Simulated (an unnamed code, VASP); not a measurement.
# BaHI: VASP beside the unnamed code, part 2 of 2

One calculation is typed for both programs; each brings its own data sets. How far apart do they land? The cell is taken from a series of runs on this material, whose earlier steps may have relaxed, scaled, displaced or heated it; both programs get it as it stands.

VASP 6.6.1 and the unnamed code.

So far: The starting structure; the unnamed code: single point, LDA; VASP: single point, LDA.

**3. VASP: single point, LDA (continued)**

Level of this step: VASP Kohn-Sham DFT of a periodic cell, LDA, VASP PAW LDA potentials, recommended; plane waves and PAW (I, Ba_sv, H) (VASP).

Numbers of over 12 decimals in the logs are rounded to 6 here.

OUTCAR, selected parts (step 3):

```text
 ion  position               nearest neighbor table
   1  0.500  0.000  0.618-   4 3.50   3 3.62   3 3.62   3 3.62   3 3.62
   2  0.000  0.500  0.382-   3 3.50   4 3.62   4 3.62   4 3.62   4 3.62
   3  0.000  0.500  0.557-   5 2.67   6 2.67   6 2.67   5 2.67   2 3.50   1 3.62   1 3.62   1 3.62
                             1 3.62   4 4.11   4 4.11   4 4.11   4 4.11
   4  0.500  0.000  0.443-   5 2.67   6 2.67   5 2.67   6 2.67   1 3.50   2 3.62   2 3.62   2 3.62
                             2 3.62   3 4.11   3 4.11   3 4.11   3 4.11
   5  0.500  0.500  0.500-   3 2.67   4 2.67   4 2.67   3 2.67
   6  0.000  0.000  0.500-   3 2.67   4 2.67   3 2.67   4 2.67

----------------------------------------------------------------------------------------

  volume of cell :     467.0047

  direct lattice vectors                    reciprocal lattice vectors
     4.828000000  0.000000000  0.000000000     0.207125104  0.000000000  0.000000000
     0.000000000  4.828000000  0.000000000     0.000000000  0.207125104  0.000000000
     0.000000000  0.000000000 20.034880000     0.000000000  0.000000000  0.049912952

 Following reciprocal coordinates:
            Coordinates               Weight
  0.000000  0.000000  0.000000      1.000000
  0.166667  0.000000  0.000000      4.000000
  0.333333  0.000000  0.000000      4.000000
  0.500000  0.000000  0.000000      2.000000
  0.166667  0.166667  0.000000      4.000000
  0.333333  0.166667  0.000000      8.000000
  0.500000  0.166667  0.000000      4.000000
  0.333333  0.333333  0.000000      4.000000
  0.500000  0.333333  0.000000      4.000000
[...]
12      -5.1714      2.00000
     13      -4.4748      2.00000
     14      -4.3924      2.00000
     15      -4.3823      2.00000
     16      -4.2721      2.00000
     17      -3.5815      2.00000
     18      -2.8222      2.00000
     19       0.6396      0.00000
     20       0.6958      0.00000
     21       0.9830      0.00000
     22       1.6347      0.00000
     23       1.6355      0.00000
     24       1.7458      0.00000
     25       2.2622      0.00000
     26       2.5472      0.00000
     27       2.5907      0.00000

 k-point     4 :       0.5000    0.0000    0.0000
  band No.  band energies     occupation
      1     -29.2761      2.00000
      2     -29.2761      2.00000
      3     -15.2725      2.00000
      4     -15.2725      2.00000
      5     -14.4425      2.00000
      6     -14.4425      2.00000
      7     -14.4419      2.00000
      8     -14.4419      2.00000
      9     -13.8103      2.00000
     10     -13.8103      2.00000
     11      -5.5598      2.00000
     12      -5.5598      2.00000
     13      -4.3972      2.00000
     14      -4.3972      2.00000
     15      -4.3734      2.00000
     16      -4.3734      2.00000
     17      -3.1555      2.00000
     18      -3.1555      2.00000
     19       1.1005      0.00000
     20       1.1005      0.00000
     21       1.3252      0.00000
     22       1.3252      0.00000
     23       1.4336      0.00000
     24       1.4336      0.00000
     25       2.7693      0.00000
     26       2.7693      0.00000
     27       3.2983      0.00000

 k-point     5 :       0.1667    0.1667    0.0000
  band No.  band energies     occupation
      1     -29.3108      2.00000
      2     -29.2483      2.00000
      3     -15.1410      2.00000
      4     -14.9462      2.00000
      5     -14.6857      2.00000
      6     -14.5964      2.00000
      7     -14.4172      2.00000
      8     -14.3360      2.00000
      9     -14.0114      2.00000
     10     -13.8196      2.00000
     11      -5.4323      2.00000
     12      -4.5911      2.00000
     13      -4.5577      2.00000
     14      -4.4864      2.00000
     15      -4.4071      2.00000
     16      -4.3936      2.00000
     17      -3.8063      2.00000
     18      -2.7703      2.00000
     19       0.6814      0.00000
     20       0.7727      0.00000
     21       0.8751      0.00000
     22       1.1109      0.00000
     23       1.5230      0.00000
     24       1.8364      0.00000
     25       2.0796      0.00000
     26       2.2577      0.00000
     27       2.9934      0.00000

 k-point     6 :       0.3333    0.1667    0.0000
  band No.  band energies     occupation
      1     -29.2942      2.00000
      2     -29.2580      2.00000
      3     -15.1921      2.00000
      4     -15.1089      2.00000
      5     -14.6614      2.00000
      6     -14.5348      2.00000
      7     -14.3781      2.00000
      8     -14.3725      2.00000
      9     -13.9366      2.00000
     10     -13.8333      2.00000
     11      -5.4170      2.00000
     12      -5.0522      2.00000
     13      -4.5315      2.00000
     14      -4.5208      2.00000
     15      -4.4327      2.00000
     16      -4.3695      2.00000
     17      -3.5896      2.00000
     18      -2.9028      2.00000
     19       0.8352      0.00000
     20       0.8584      0.00000
     21       1.1132      0.00000
     22       1.5957      0.00000
     23       1.7577      0.00000
     24       2.0067      0.00000
     25       2.5156      0.00000
     26       2.7200      0.00000
     27       3.1245      0.00000

------------------------ aborting loop because EDIFF is reached ----------------------------------------

  FORCE on cell =-STRESS in cart. coord.  units (eV):
  Direction    XX          YY          ZZ          XY          YZ          ZX
  --------------------------------------------------------------------------------------
  augment   -90.39919   -90.39919   -90.66095     0.00000    -0.00000    -0.00000
  -------------------------------------------------------------------------------------
  Total       -3.0425838     -3.0425838      0.8277354      0.0000000      0.0000000     -0.0000000
  in kB      -10.4383502    -10.4383502      2.8397550      0.0000000      0.0000000     -0.0000000
  external PRESSURE =      -6.0123152 kB  Pullay stress =       0.0000000 kB

 VOLUME and BASIS-vectors are now :
 -----------------------------------------------------------------------------
  energy-cutoff  :      520.00
  volume of cell :      467.00
      direct lattice vectors                 reciprocal lattice vectors
     4.828000000  0.000000000  0.000000000     0.207125104  0.000000000  0.000000000
     0.000000000  4.828000000  0.000000000     0.000000000  0.207125104  0.000000000
     0.000000000  0.000000000 20.034880000     0.000000000  0.000000000  0.049912952

 POSITION                                       TOTAL-FORCE (eV/Angst)
 -----------------------------------------------------------------------------------
      2.41400      0.00000     12.37505         0.000000     -0.000000      0.130910
      0.00000      2.41400      7.65983         0.000000     -0.000000     -0.130910
      0.00000      2.41400     11.16311         0.000000      0.000000      0.101231
      2.41400      0.00000      8.87177         0.000000     -0.000000     -0.101231
      2.41400      2.41400     10.01744         0.000000      0.000000     -0.000000
      0.00000      0.00000     10.01744         0.000000     -0.000000     -0.000000
 -----------------------------------------------------------------------------------
    total drift:                                0.000000     -0.000000      0.000000

  FREE ENERGIE OF THE ION-ELECTRON SYSTEM (eV)
  ---------------------------------------------------
  free  energy   TOTEN  =       -22.4615556440 eV

  energy  without entropy=      -22.4615556440  energy(sigma->0) =      -22.46155564

[... 4 further parts left out ...]
```

Harder data sets than Ba_sv exist (the GW ones), and pressures, volumes and forces can shift noticeably with them.

**4. Side by side**

Known differences besides the potentials themselves: the two LDA forms differ slightly; the data sets hold 56 valence electrons in the unnamed code (on its default PAW (the set named soft_2) files) and 36 in VASP; the cutoff is 420 eV in the unnamed code and 520 eV in VASP; VASP's log shows a relativistic correction to its local exchange, the unnamed code's none. Total energies have different zeros and are not compared.

The two programs side by side:

```
              quantity  unnamed  VASP  difference
gap on the k mesh (eV)   3.167  3.145      +0.022
```

Forces (eV/Å; atoms numbered as in POSCAR):

```
atom       unnamed x, y, z          VASP x, y, z
  I1   0.000, 0.000, 0.066   0.000, 0.000, 0.131
  I2  0.000, 0.000, -0.066  0.000, 0.000, -0.131
 Ba3   0.000, 0.000, 0.037   0.000, 0.000, 0.101
 Ba4  0.000, 0.000, -0.037  0.000, 0.000, -0.101
  H5   0.000, 0.000, 0.000   0.000, 0.000, 0.000
  H6   0.000, 0.000, 0.000   0.000, 0.000, 0.000
```

The forces differ by 30 meV/Å r.m.s., which is 55.2 % of the r.m.s. force of 0.055 eV/Å (both taken over all components). A gap on the mesh is an upper bound, since the band edges may lie between its points. Where the cell holds vacuum, a pressure given here is an average over it and none of the material.

**5. What came out**

```
r.m.s. force difference (single point, LDA) : 30 meV/Å
```

What this shows: The r.m.s. force difference is 30 meV/Å (single point, LDA), beyond the 12 meV/Å picked in this series as the mark of a large difference. The data sets hold unlike numbers of valence electrons (56 in the unnamed code and 36 in VASP), so part of the differences may come from the potentials. What causes the difference of the single point, LDA pair stays open here. How closely two codes agree says nothing of how well the functional describes the real material.

Wall times of the underlying runs (LDA, BaHI, 6 atoms, k-mesh 6×6×1), on shared hosts:

| program | run | cutoff | hardware | wall time |
| --- | --- | --- | --- | --- |
| VASP | SCF | 520 eV | 1 MPI rank of an x86-64 processor (model not recorded) | not given |
| unnamed code | SCF and core-level binding energies | 420 eV | 2 threads of Arm Neoverse V2 | 70 s |

[Lines on the potential files, build, host, timing and source positions are cut from VASP's logs without a mark.]

[Logs are printed without paths, hosts, clocks, repeated set-up lines and the standing remarks that a program may print on its own settings, such as how far it seeks lower states.]

[Hosts, paths, dates, database ids (printed as entryN), source tags and the programs' standing remarks are cut or masked in the printed files.]

[VASP runs that did not converge can be left out without a line of their own.]
